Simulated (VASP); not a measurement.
# CsCaBr3 (Pm-3m) in VASP: notebook

The runs below take CsCaBr3 through single point, with r2SCAN.

All numbers are computed with VASP 6.6.1; they aren't measurements. Logs are shortened: lines on timing, memory, paths and dates and some standing lists are left out, and cuts for length are marked.

## Step 1: The cell of the first run

It takes space group Pm-3m (No. 221, cubic). The conventional cell has a = 5.801 Å, b = 5.801 Å, c = 5.801 Å, α = 90.00°, β = 90.00°, γ = 90.00°. Cs (site symmetry m-3m) has 12 Br at 4.10 Å and 8 Ca at 5.02 Å within 5.4 Å. Within 3.8 Å of Ca (site symmetry m-3m) lie 6 Br at 2.90 Å. Br (site symmetry 4/mmm) has 2 Ca at 2.90 Å within 3.8 Å.

## Step 2: Single point, r2SCAN

Contents of POSCAR:

```
CsCaBr3
1.0
    5.8010720056      0.0000000000      0.0000000000
    0.0000000000      5.8010720056      0.0000000000
    0.0000000000      0.0000000000      5.8010720056
Cs Ca Br
1 1 3
Direct
    0.0000000000      0.0000000000      0.0000000000
    0.5000000000      0.5000000000      0.5000000000
    0.5000000000      0.0000000000      0.5000000000
    0.0000000000      0.5000000000      0.5000000000
    0.5000000000      0.5000000000      0.0000000000
```

Contents of INCAR.step1:

```
ALGO = Normal ; EDIFF = 1E-4
ENCUT = 520 ; GGA = PE
ISMEAR = 0 ; LASPH = True
LCHARG = False ; LREAL = False
LWAVE = True ; NBANDS = 28
NELM = 80 ; PREC = Accurate
SIGMA = 0.02
```

Contents of INCAR.step2:

```
ALGO = Normal ; EDIFF = 1E-6
ENCUT = 520 ; ISIF = 2
ISMEAR = 0 ; ISTART = 1
LASPH = True ; LCHARG = False
LMIXTAU = True ; LREAL = False
LWAVE = False ; METAGGA = R2SCAN
NBANDS = 28 ; NELM = 80
PREC = Accurate ; SIGMA = 0.02
```

Contents of KPOINTS:

```
k-points
0
Gamma
  4 4 4
```

Potentials or basis: VASP PAW PBE potentials, release 64 (Cs_sv, Ca_sv, Br).

On the command line:

```bash
$ cat potpaw_PBE.64/Cs_sv/POTCAR potpaw_PBE.64/Ca_sv/POTCAR potpaw_PBE.64/Br/POTCAR > POTCAR
$ cp INCAR.step1 INCAR
$ mpirun -np 1 vasp_std > vasp.out
$ cp INCAR.step2 INCAR
$ mpirun -np 1 vasp_std > vasp.out
```

OUTCAR:

```text
EDIFF = 1E-6
   ENCUT = 520
   ISIF = 2
   ISMEAR = 0
   ISTART = 1
   LASPH = True
   LREAL = False
   METAGGA = R2SCAN
   NELM = 80
   PREC = Accurate

 ion  position               nearest neighbor table
   1  0.000  0.000  0.000-
   2  0.500  0.500  0.500-   3 2.90   4 2.90   5 2.90   5 2.90   3 2.90   4 2.90
   3  0.500  0.000  0.500-   2 2.90   2 2.90
   4  0.000  0.500  0.500-   2 2.90   2 2.90
   5  0.500  0.500  0.000-   2 2.90   2 2.90

  LATTYP: Found a simple cubic cell.
 ALAT       =     5.8010720056

  Lattice vectors:

 A1 = (   5.8010720056,   0.0000000000,   0.0000000000)
 A2 = (   0.0000000000,   5.8010720056,   0.0000000000)
 A3 = (   0.0000000000,   0.0000000000,   5.8010720056)

Analysis of symmetry for initial positions (statically):
=====================================================================
 Subroutine PRICEL returns:
 Original cell was already a primitive cell.

 Routine SETGRP: Setting up the symmetry group for a
 simple cubic supercell.

 Subroutine GETGRP returns: Found 48 space group operations
 (whereof 48 operations were pure point group operations)
 out of a pool of 48 trial point group operations.

The static configuration has the point symmetry O_h .

Analysis of symmetry for dynamics (positions and initial velocities):
=====================================================================
 Subroutine PRICEL returns:
 Original cell was already a primitive cell.

 Routine SETGRP: Setting up the symmetry group for a
 simple cubic supercell.

 Subroutine GETGRP returns: Found 48 space group operations
 (whereof 48 operations were pure point group operations)
 out of a pool of 48 trial point group operations.

The dynamic configuration has the point symmetry O_h .

 Subroutine INISYM returns: Found 48 space group operations
 (whereof 48 operations are pure point group operations),
 and found     1 'primitive' translations

----------------------------------------------------------------------------------------

                                     Primitive cell

  volume of cell :     195.2202

  direct lattice vectors                    reciprocal lattice vectors
     5.801072006  0.000000000  0.000000000     0.172381932  0.000000000  0.000000000
     0.000000000  5.801072006  0.000000000     0.000000000  0.172381932  0.000000000
     0.000000000  0.000000000  5.801072006     0.000000000  0.000000000  0.172381932

  length of vectors
     5.801072006  5.801072006  5.801072006     0.172381932  0.172381932  0.172381932

  position of ions in fractional coordinates (direct lattice)
     0.000000000  0.000000000  0.000000000
     0.500000000  0.500000000  0.500000000
     0.500000000  0.000000000  0.500000000
     0.000000000  0.500000000  0.500000000
     0.500000000  0.500000000  0.000000000

  ion indices of the primitive-cell ions
   primitive index   ion index
                 1           1
                 2           2
                 3           3
                 4           4
                 5           5

----------------------------------------------------------------------------------------

 KPOINTS: k-points

Automatic generation of k-mesh.
 Grid dimensions read from file:
 generate k-points for:    4    4    4

 Generating k-lattice:

  Cartesian coordinates                     Fractional coordinates (reciprocal lattice)
     0.043095483  0.000000000  0.000000000     0.250000000  0.000000000  0.000000000
     0.000000000  0.043095483  0.000000000     0.000000000  0.250000000  0.000000000
     0.000000000  0.000000000  0.043095483     0.000000000  0.000000000  0.250000000

  Length of vectors
     0.043095483  0.043095483  0.043095483

  Shift w.r.t. Gamma in fractional coordinates (k-lattice)
     0.000000000  0.000000000  0.000000000

 Subroutine IBZKPT returns following result:
 ===========================================

 Found     10 irreducible k-points:

 Following reciprocal coordinates:
            Coordinates               Weight
  0.000000  0.000000  0.000000      1.000000
  0.250000  0.000000  0.000000      6.000000
  0.500000  0.000000  0.000000      3.000000
  0.250000  0.250000  0.000000     12.000000
  0.500000  0.250000  0.000000     12.000000
  0.500000  0.500000  0.000000      3.000000
  0.250000  0.250000  0.250000      8.000000
  0.500000  0.250000  0.250000     12.000000
  0.500000  0.500000  0.250000      6.000000
  0.500000  0.500000  0.500000      1.000000
   k-points           NKPTS =     10   k-points in BZ     NKDIM =     10   number of bands    NBANDS=     28
   number of dos      NEDOS =    301   number of ions     NIONS =      5
   total plane-waves  NPLWV = 110592
   dimension x,y,z NGX =    48 NGY =   48 NGZ =   48
   dimension x,y,z NGXF=    96 NGYF=   96 NGZF=   96
   ions per type =               1   1   3
   NGX,Y,Z   is equivalent  to a cutoff of  13.76, 13.76, 13.76 a.u.
   NGXF,Y,Z  is equivalent  to a cutoff of  27.51, 27.51, 27.51 a.u.
 SYSTEM =  unknown system
   PREC   = accura    normal or accurate (medium, high low for compatibility)
   ISTART =      1    job   : 0-new  1-cont  2-samecut
   ICHARG =      0    charge: 1-file 2-atom 10-const
   ISPIN  =      1    spin polarized calculation?
   LNONCOLLINEAR =      F non collinear calculations
   LSORBIT =      F    spin-orbit coupling
   LASPH  =      T    aspherical Exc in radial PAW
   ENCUT  =  520.0 eV  38.22 Ry    6.18 a.u.  10.79 10.79 10.79*2*pi/ulx,y,z
   NELM   =     80;   NELMIN=  2; NELMDL=  0     # of ELM steps
   EDIFF  = 0.1E-05   stopping-criterion for ELM
   LREAL  =      F    real-space projection
   EDIFFG = 0.1E-04   stopping-criterion for IOM
   NSW    =      0    number of steps for IOM
   IBRION =     -1    ionic relax: 0-MD 1-quasi-New 2-CG
   NFREE  =      0    steps in history (QN), initial steepest desc. (CG)
   ISIF   =      2    stress and relaxation
   ISYM   =      2    0-nonsym 1-usesym 2-fastsym
   POTIM  = 0.5000    time-step for ionic-motion
   TEBEG  =    0.0;   TEEND  =   0.0 temperature during run
   PSTRESS=    0.0 pullay stress
   NELECT =      40.0000    total number of electrons
   NUPDOWN=      -1.0000    fix difference up-down
   EMIN   =  10.00;   EMAX   =-10.00  energy-range for DOS
   EFERMI =   0.00;   METHOD = LEGACY
   ISMEAR =     0;   SIGMA  =   0.02  broadening in eV -4-tet -1-fermi 0-gaus
   EFERMI_NEDOS =   21; number of points for ismear=-14 and -15
   IALGO  =     38    algorithm
   IMIX   =      4    mixing-type and parameters
     AMIX     =   0.40;   BMIX     =  1.00
     AMIX_MAG =   1.60;   BMIX_MAG =  1.00
  volume/ion in A,a.u.               =      39.04       263.48
  Fermi-wavevector in a.u.,A,eV,Ry     =   0.965132  1.823834 12.673543  0.931479
  Thomas-Fermi vector in A             =   2.094822
   LORBIT       =      0    0 simple, 1 ext, 2 COOP (PROOUT), +10 PAW based schemes
   METAGGA = R2SCAN    functional components
   LHFCALC =     F    Hartree Fock is set to
   AEXX    =    0.0000 exact exchange contribution
   IVDW    =     0    specifies the selected vdW correction
   LEPSILON=     F    determine dielectric tensor
   LRPA    =     F    only Hartree local field effects (RPA)
 non-spin polarized calculation
 Gauss-broadening in eV      SIGMA  =   0.02
  energy-cutoff  :      520.00
  volume of cell :      195.22
 maximum number of plane-waves:      5294
 NGX is ok and might be reduce to    48
   NGX = 21   NGY = 21   NGZ = 21

 number of electron      40.0000012 magnetization

 Free energy of the ion-electron system (eV)
  ---------------------------------------------------
  ext. energy  EPLUGINS =         0.00000000
  ---------------------------------------------------
  free energy    TOTEN  =       -83.06931347 eV

  energy without entropy =      -83.06931347  energy(sigma->0) =      -83.06931347

 E-fermi :  -1.0159     XC(G=0):  -7.9351

 val. band max:       -1.1900593153   @ k =   0.5000   0.5000   0.5000
 cond. band min:       3.8581061756   @ k =   0.0000   0.0000   0.0000
 fundamental gap:      5.0481654908
 Fermi energy:        -1.0158947680

 k-point     1 :       0.0000    0.0000    0.0000
  band No.  band energies     occupation
      1     -41.8736      2.00000
      2     -22.0071      2.00000
      3     -22.0071      2.00000
      4     -22.0071      2.00000
      5     -21.4520      2.00000
      6     -14.5672      2.00000
[... 20 lines left out ...]
     27       5.3407      0.00000
     28       5.3407      0.00000

 k-point     2 :       0.2500    0.0000    0.0000
  band No.  band energies     occupation
      1     -41.8736      2.00000
      2     -22.0142      2.00000
      3     -22.0070      2.00000
      4     -22.0070      2.00000
      5     -21.4512      2.00000
      6     -14.5235      2.00000
[... 20 lines left out ...]
     27       5.5387      0.00000
     28       5.6641      0.00000

 k-point     3 :       0.5000    0.0000    0.0000
  band No.  band energies     occupation
      1     -41.8736      2.00000
      2     -22.0213      2.00000
      3     -22.0069      2.00000
      4     -22.0069      2.00000
      5     -21.4504      2.00000
      6     -14.4783      2.00000
[... 20 lines left out ...]
     27       6.1558      0.00000
     28       6.4513      0.00000

 k-point     4 :       0.2500    0.2500    0.0000
  band No.  band energies     occupation
      1     -41.8736      2.00000
      2     -22.0141      2.00000
      3     -22.0140      2.00000
      4     -22.0069      2.00000
      5     -21.4506      2.00000
      6     -14.4774      2.00000
[... 144 lines left out ...]
     27       6.6275      0.00000
     28       6.7776      0.00000

 k-point     9 :       0.5000    0.5000    0.2500
  band No.  band energies     occupation
      1     -41.8735      2.00000
      2     -22.0209      2.00000
      3     -22.0209      2.00000
      4     -22.0138      2.00000
      5     -21.4488      2.00000
      6     -14.3245      2.00000
[... 20 lines left out ...]
     27       6.2418      0.00000
     28       6.5173      0.00000

 k-point    10 :       0.5000    0.5000    0.5000
  band No.  band energies     occupation
      1     -41.8735      2.00000
      2     -22.0208      2.00000
      3     -22.0208      2.00000
      4     -22.0208      2.00000
      5     -21.4483      2.00000
      6     -14.2783      2.00000
[... 20 lines left out ...]
     27       5.8069      0.00000
     28       7.5162      0.00000

------------------------ aborting loop because EDIFF is reached ----------------------------------------

  FORCE on cell =-STRESS in cart. coord.  units (eV):
  Direction    XX          YY          ZZ          XY          YZ          ZX
  --------------------------------------------------------------------------------------
  -------------------------------------------------------------------------------------
  Total       -1.1106970     -1.1106970     -1.1106970      0.0000000     -0.0000000      0.0000000
  in kB       -9.1155194     -9.1155194     -9.1155194      0.0000000     -0.0000000      0.0000000
  external PRESSURE =      -9.1155194 kB  Pullay stress =       0.0000000 kB

 VOLUME and BASIS-vectors are now :
 -----------------------------------------------------------------------------
  energy-cutoff  :      520.00
  volume of cell :      195.22
      direct lattice vectors                 reciprocal lattice vectors
     5.801072006  0.000000000  0.000000000     0.172381932  0.000000000  0.000000000
     0.000000000  5.801072006  0.000000000     0.000000000  0.172381932  0.000000000
     0.000000000  0.000000000  5.801072006     0.000000000  0.000000000  0.172381932

 POSITION                                       TOTAL-FORCE (eV/Angst)
 -----------------------------------------------------------------------------------
      0.00000      0.00000      0.00000         0.000000      0.000000      0.000000
      2.90054      2.90054      2.90054         0.000000      0.000000      0.000000
      2.90054      0.00000      2.90054         0.000000      0.000000      0.000000
      0.00000      2.90054      2.90054         0.000000      0.000000      0.000000
      2.90054      2.90054      0.00000         0.000000      0.000000      0.000000
 -----------------------------------------------------------------------------------
    total drift:                                0.000000     -0.000000     -0.000000

  FREE ENERGIE OF THE ION-ELECTRON SYSTEM (eV)
  ---------------------------------------------------
  free  energy   TOTEN  =       -83.0693134741 eV

  energy  without entropy=      -83.0693134741  energy(sigma->0) =      -83.06931347
```

Wall time 2.4 min (1 thread of Intel Xeon Platinum 8559C (Emerald Rapids), shared host); peak memory 0.39 GiB.

What came out:

```yaml
Free_energy: -83.0693 eV
Pressure: -0.9 GPa
Band_gap_on_the_k_mesh: 5.05 eV, indirect (least direct gap 5.31 eV)
```

Caveat: the PAW data sets were made with another functional, which shifts forces and pressure a little; spin-orbit coupling is left out, which moves the levels of the heavy elements. A k mesh can miss the band edges.

## Step 3: Single point, r2SCAN

This run uses another cell than the first one, of 20.77 Å³/atom, 0.532 times its volume.

POSCAR: that of step 2 with these lines changed.

```diff
@@ -2,5 +2,5 @@
 1.0
-    5.8010720056      0.0000000000      0.0000000000
-    0.0000000000      5.8010720056      0.0000000000
-    0.0000000000      0.0000000000      5.8010720056
+    4.7002849800      0.0000000000      0.0000000000
+    0.0000000000      4.7002849800      0.0000000000
+    0.0000000000      0.0000000000      4.7002849800
 Cs Ca Br
```

Contents of INCAR.step1:

```
SYSTEM = CsCaBr3
  ALGO = Normal
  EDIFF = 1E-4
  ENCUT = 520
  GGA = PE
  ISMEAR = 0
  LASPH = .True.
  LCHARG = .False.
  LREAL = .False.
  LWAVE = .True.
  NBANDS = 28
  NELM = 60
  PREC = Accurate
  SIGMA = 0.02
```

Contents of INCAR.step2:

```
SYSTEM = CsCaBr3
  ALGO = Normal
  EDIFF = 1E-6
  ENCUT = 520
  ISIF = 2
  ISMEAR = 0
  ISTART = 1
  LASPH = .True.
  LCHARG = .True.
  LELF = .True.
  LMIXTAU = .True.
  LREAL = .False.
  LVHAR = .True.
  LWAVE = .False.
  METAGGA = R2SCAN
  NBANDS = 28
  NELM = 60
  PREC = Accurate
  SIGMA = 0.02
```

Contents of KPOINTS:

```
k-points
0
Gamma
  6 6 6
  0 0 0
```

Potentials or basis: VASP PAW PBE potentials, release 64 (Cs_sv, Ca_sv, Br).

On the command line:

```bash
$ cat potpaw_PBE.64/Cs_sv/POTCAR potpaw_PBE.64/Ca_sv/POTCAR potpaw_PBE.64/Br/POTCAR > POTCAR
$ cp INCAR.step1 INCAR
$ mpirun -np 1 vasp_std > vasp.out
$ cp INCAR.step2 INCAR
$ mpirun -np 1 vasp_std > vasp.out
```

Wall time 1.9 min (1 thread of Intel Xeon Platinum 8559C (Emerald Rapids), shared host); peak memory 0.24 GiB.

The run converged. Its results:

| Item | Value |
| --- | --- |
| Free energy | -75.4462 eV |
| Pressure | 50.8 GPa |
| Band gap on the k mesh | 3.70 eV, direct |

Levels at points of the mesh, in eV from the valence-band top:
```csv
k point,band 16,band 17,band 18,band 19,band 20,band 21,band 22,band 23,band 24,band 25
"(0.00, 0.00, 0.00)",-1.93,-1.93,0.00,0.00,0.00,3.70,3.70,3.70,4.66,4.66
"(0.50, 0.00, 0.00)",-2.64,-2.33,-2.33,-0.57,-0.57,4.22,6.92,7.14,7.14,7.64
"(0.50, 0.50, 0.00)",-3.11,-1.67,-1.67,-1.48,-0.41,7.07,7.28,7.28,7.83,8.91
"(0.50, 0.50, 0.50)",-2.88,-2.88,-0.33,-0.33,-0.33,6.67,6.67,6.67,7.29,8.62
```

Caveat: the PAW data sets were made with another functional, which shifts forces and pressure a little; spin-orbit coupling is left out, which moves the levels of the heavy elements. r2SCAN opens gaps a little over a GGA but as a rule still falls short of measured ones.

## Step 4: Single point, r2SCAN

This run uses another cell than the first one, of 20.77 Å³/atom, 0.532 times its volume.

POSCAR is that of step 3.

Contents of INCAR.step1:

```
PREC     = Accurate       # precision mode
ENCUT    = 520            # plane-wave cutoff, eV
ISMEAR   = 0              # smearing method
SIGMA    = 0.02           # smearing width, eV
LREAL    = F              # projectors in reciprocal space
LASPH    = T              # aspherical terms in the spheres
NELM     = 80             # most SCF steps
NBANDS   = 28             # bands
GGA      = PE             # functional
ALGO     = Normal         # electronic algorithm
EDIFF    = 1E-4           # SCF threshold, eV
LWAVE    = T              # write WAVECAR
LCHARG   = F              # write CHGCAR
```

Contents of INCAR.step2:

```
PREC     = Accurate       # precision mode
ENCUT    = 520            # plane-wave cutoff, eV
EDIFF    = 1E-6           # SCF threshold, eV
ISMEAR   = 0              # smearing method
SIGMA    = 0.02           # smearing width, eV
LREAL    = F              # projectors in reciprocal space
LASPH    = T              # aspherical terms in the spheres
NELM     = 80             # most SCF steps
ALGO     = Normal         # electronic algorithm
ISIF     = 2              # what is computed and relaxed
LWAVE    = F              # write WAVECAR
LCHARG   = F              # write CHGCAR
METAGGA  = R2SCAN         # meta-GGA
LMIXTAU  = T            
NBANDS   = 28             # bands
ISTART   = 1
```

Contents of KPOINTS:

```
regular mesh
0
Gamma
  6 6 6
```

On the command line:

```bash
$ cat potpaw_PBE.64/Cs_sv/POTCAR potpaw_PBE.64/Ca_sv/POTCAR potpaw_PBE.64/Br/POTCAR > POTCAR
$ cp INCAR.step1 INCAR
$ mpirun -np 1 vasp_std > vasp.out
$ cp INCAR.step2 INCAR
$ mpirun -np 1 vasp_std > vasp.out
```

It took 1.9 min on 1 thread of Intel Xeon Platinum 8559C (Emerald Rapids), shared host; peak memory 0.25 GiB.

It converged, with:

```yaml
Free_energy: -75.4462 eV
Pressure: 50.8 GPa
Band_gap_on_the_k_mesh: 3.70 eV, direct
```

Levels at points of the mesh, in eV from the valence-band top:
| k point | band 17 | band 18 | band 19 | band 20 | band 21 | band 22 | band 23 | band 24 |
| --- | --- | --- | --- | --- | --- | --- | --- | --- |
| (0.00, 0.00, 0.00) | -1.93 | 0.00 | 0.00 | 0.00 | 3.70 | 3.70 | 3.70 | 4.66 |
| (0.50, 0.00, 0.00) | -2.33 | -2.33 | -0.57 | -0.57 | 4.22 | 6.92 | 7.14 | 7.14 |
| (0.50, 0.50, 0.00) | -1.67 | -1.67 | -1.48 | -0.41 | 7.07 | 7.28 | 7.28 | 7.83 |
| (0.50, 0.50, 0.50) | -2.88 | -0.33 | -0.33 | -0.33 | 6.67 | 6.67 | 6.67 | 7.29 |

Caveat: the PAW data sets were made with another functional, which shifts forces and pressure a little; spin-orbit coupling is left out, which moves the levels of the heavy elements.
